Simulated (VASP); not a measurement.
# HfOs (Pm-3m) in VASP: electric field gradients with PBEsol

Aim: the electric field gradients of HfOs with PBEsol.

Everything below comes from runs of VASP 6.6.1. Logs are shortened: lines on timing, memory, paths and dates and some standing lists are left out, and cuts for length are marked.

### Step 1. The cell of the first run

The structure is cubic, space group Pm-3m (No. 221). The conventional cell has a = 3.239 Å, b = 3.239 Å, c = 3.239 Å, α = 90.00°, β = 90.00°, γ = 90.00°. Within 3.7 Å of Hf (site symmetry m-3m) lie 8 Os at 2.81 Å and 6 Hf at 3.24 Å. Os (site symmetry m-3m) has 8 Hf at 2.81 Å and 6 Os at 3.24 Å within 3.7 Å.

### Step 2. Electric field gradients, PBEsol

Input file INCAR:

```
SYSTEM = HfOs
ALGO = Normal
EDIFF = 1E-8
ENCUT = 520
GGA = PS
ISIF = 2
ISMEAR = -1
LASPH = .TRUE.
LCHARG = .FALSE.
LEFG = .TRUE.
LREAL = .FALSE.
LWAVE = .FALSE.
NBANDS = 16
NELM = 100
PREC = Accurate
SIGMA = 0.05
```

Input file KPOINTS:

```
k-points
0
G
  9 9 9
  0 0 0
```

Input file POSCAR:

```
HfOs
1.0
    3.2390000000      0.0000000000      0.0000000000
    0.0000000000      3.2390000000      0.0000000000
    0.0000000000      0.0000000000      3.2390000000
Hf Os
1 1
Direct
    0.0000000000      0.0000000000      0.0000000000
    0.5000000000      0.5000000000      0.5000000000
```

Potentials or basis: VASP PAW PBE potentials, release 64 (Hf_pv, Os).

On the command line:

```bash
$ cat potpaw_PBE.64/Hf_pv/POTCAR potpaw_PBE.64/Os/POTCAR > POTCAR
$ mpirun -np 1 vasp_std > vasp.out
```

OUTCAR:

```text
SYSTEM = HfOs
   EDIFF = 1E-8
   ENCUT = 520
   GGA = PS
   ISIF = 2
   ISMEAR = -1
   LASPH = .TRUE.
   LREAL = .FALSE.
   NELM = 100
   PREC = Accurate

 ion  position               nearest neighbor table
   1  0.000  0.000  0.000-   2 2.81   2 2.81   2 2.81   2 2.81   2 2.81   2 2.81   2 2.81   2 2.81

   2  0.500  0.500  0.500-   1 2.81   1 2.81   1 2.81   1 2.81   1 2.81   1 2.81   1 2.81   1 2.81

  LATTYP: Found a simple cubic cell.
 ALAT       =     3.2390000000

  Lattice vectors:

 A1 = (   3.2390000000,   0.0000000000,   0.0000000000)
 A2 = (   0.0000000000,   3.2390000000,   0.0000000000)
 A3 = (   0.0000000000,   0.0000000000,   3.2390000000)

Analysis of symmetry for initial positions (statically):
=====================================================================
 Subroutine PRICEL returns:
 Original cell was already a primitive cell.

 Routine SETGRP: Setting up the symmetry group for a
 simple cubic supercell.

 Subroutine GETGRP returns: Found 48 space group operations
 (whereof 48 operations were pure point group operations)
 out of a pool of 48 trial point group operations.

The static configuration has the point symmetry O_h .

Analysis of symmetry for dynamics (positions and initial velocities):
=====================================================================
 Subroutine PRICEL returns:
 Original cell was already a primitive cell.

 Routine SETGRP: Setting up the symmetry group for a
 simple cubic supercell.

 Subroutine GETGRP returns: Found 48 space group operations
 (whereof 48 operations were pure point group operations)
 out of a pool of 48 trial point group operations.

The dynamic configuration has the point symmetry O_h .

 Subroutine INISYM returns: Found 48 space group operations
 (whereof 48 operations are pure point group operations),
 and found     1 'primitive' translations

----------------------------------------------------------------------------------------

                                     Primitive cell

  volume of cell :      33.9807

  direct lattice vectors                    reciprocal lattice vectors
     3.239000000  0.000000000  0.000000000     0.308737265  0.000000000  0.000000000
     0.000000000  3.239000000  0.000000000     0.000000000  0.308737265  0.000000000
[... 126 lines left out ...]
  ext. energy  EPLUGINS =         0.00000000
  ---------------------------------------------------
  free energy    TOTEN  =       -24.13117330 eV

  energy without entropy =      -24.12689293  energy(sigma->0) =      -24.12903311

 E-fermi :   6.7966     XC(G=0): -12.8724

 val. band max:        6.6813551450   @ k =   0.4444   0.4444   0.1111
 cond. band min:       6.8295150615   @ k =   0.4444   0.1111   0.0000
 fundamental gap:      0.1481599166
 Fermi energy:         6.7966011479

 k-point     1 :       0.0000    0.0000    0.0000
  band No.  band energies     occupation
      1     -23.3702      2.00000
      2     -23.3702      2.00000
      3     -23.3702      2.00000
      4      -2.0931      2.00000
      5       1.6215      2.00000
      6       1.6215      2.00000
[... 433 lines left out ...]
      3     -23.3677      2.00000
      4       1.5343      2.00000
      5       1.9499      2.00000
      6       3.8339      2.00000
[... 8 lines left out ...]
     15      14.1997      0.00000
     16      17.4861      0.00000

 [... further k-points ...]

------------------------ aborting loop because EDIFF is reached ----------------------------------------

  FORCE on cell =-STRESS in cart. coord.  units (eV):
  Direction    XX          YY          ZZ          XY          YZ          ZX
  --------------------------------------------------------------------------------------
  -------------------------------------------------------------------------------------
  Total       -0.8023327     -0.8023327     -0.8023327      0.0000000      0.0000000     -0.0000000
  in kB      -37.8296439    -37.8296439    -37.8296439      0.0000000      0.0000000     -0.0000000
  external PRESSURE =     -37.8296439 kB  Pullay stress =       0.0000000 kB

 VOLUME and BASIS-vectors are now :
 -----------------------------------------------------------------------------
  energy-cutoff  :      520.00
  volume of cell :       33.98
      direct lattice vectors                 reciprocal lattice vectors
     3.239000000  0.000000000  0.000000000     0.308737265  0.000000000  0.000000000
     0.000000000  3.239000000  0.000000000     0.000000000  0.308737265  0.000000000
     0.000000000  0.000000000  3.239000000     0.000000000  0.000000000  0.308737265

 POSITION                                       TOTAL-FORCE (eV/Angst)
 -----------------------------------------------------------------------------------
      0.00000      0.00000      0.00000         0.000000      0.000000      0.000000
      1.61950      1.61950      1.61950         0.000000      0.000000      0.000000
 -----------------------------------------------------------------------------------
    total drift:                                0.000000      0.000000     -0.000000

  FREE ENERGIE OF THE ION-ELECTRON SYSTEM (eV)
  ---------------------------------------------------
  free  energy   TOTEN  =       -24.1311733046 eV

  energy  without entropy=      -24.1268929250  energy(sigma->0) =      -24.12903311

 Electric field gradients (V/A^2)
---------------------------------------------------------------------
 ion       V_xx      V_yy      V_zz      V_xy      V_xz      V_yz
---------------------------------------------------------------------
   1      -0.000    -0.000     0.000    -0.000    -0.000     0.000
   2       0.000    -0.000     0.000    -0.000    -0.000     0.000
---------------------------------------------------------------------

 Electric field gradients after diagonalization (V/A^2)
 (convention: |V_zz| > |V_xx| > |V_yy|)
----------------------------------------------------------------------
 ion       V_xx      V_yy      V_zz     asymmetry (V_yy - V_xx)/ V_zz
----------------------------------------------------------------------
   1      -0.000    -0.000     0.000       0.839
   2      -0.000     0.000     0.000       0.117
----------------------------------------------------------------------

           NMR quadrupolar parameters

 Cq : quadrupolar parameter    Cq=e*Q*V_zz/h
 eta: asymmetry parameters     (V_yy - V_xx)/ V_zz
 Q  : nuclear electric quadrupole moment in mb (millibarn)
----------------------------------------------------------------------
 ion       Cq(MHz)       eta       Q (mb)
----------------------------------------------------------------------
   1       0.000       0.839       1.000
   2       0.000       0.117       1.000
----------------------------------------------------------------------
```

stdout:

```text
POSCAR found type information on POSCAR HfOs
 POSCAR found :  2 types and       2 ions
 scaLAPACK will be used
 -----------------------------------------------------------------------------
|                                                                             |
|                                                                             |
|     You enforced a specific xc type in the INCAR file but a different       |
|     I HOPE YOU KNOW WHAT YOU ARE DOING!                                     |
|                                                                             |
 -----------------------------------------------------------------------------

 LDA part: xc-table for (Slater+PW92), standard interpolation
 POSCAR, INCAR and KPOINTS ok, starting setup
 FFT: planning ... GRIDC
 FFT: planning ... GRID_SOFT
 FFT: planning ... GRID
 WAVECAR not read
 entering main loop
ion   1

ion   2
```

Wall time 8.8 s (1 thread of Intel Xeon Platinum 8488C (Sapphire Rapids), shared host); peak memory 0.15 GiB.

What came out:

```yaml
Free_energy: -24.1312 eV
Pressure: -3.8 GPa
Band_gap_on_the_k_mesh: zero (bands 9 and 10 overlap by 0.65 eV)
Largest_electric_field_gradient_by_atom: zero within the noise of the run
```

Levels at points of the mesh, in eV from the Fermi level:
| k point | band 5 | band 6 | band 7 | band 8 | band 9 | band 10 | band 11 | band 12 | band 13 | band 14 |
| --- | --- | --- | --- | --- | --- | --- | --- | --- | --- | --- |
| (0.00, 0.00, 0.00) | -5.18 | -5.18 | -1.42 | -1.42 | -1.42 | 2.64 | 2.64 | 6.21 | 6.21 | 6.21 |

Caveat: the cell stands under tension; the PAW data sets were made with another functional, which shifts forces and pressure a little; spin-orbit coupling is left out, which moves the levels of the heavy elements.
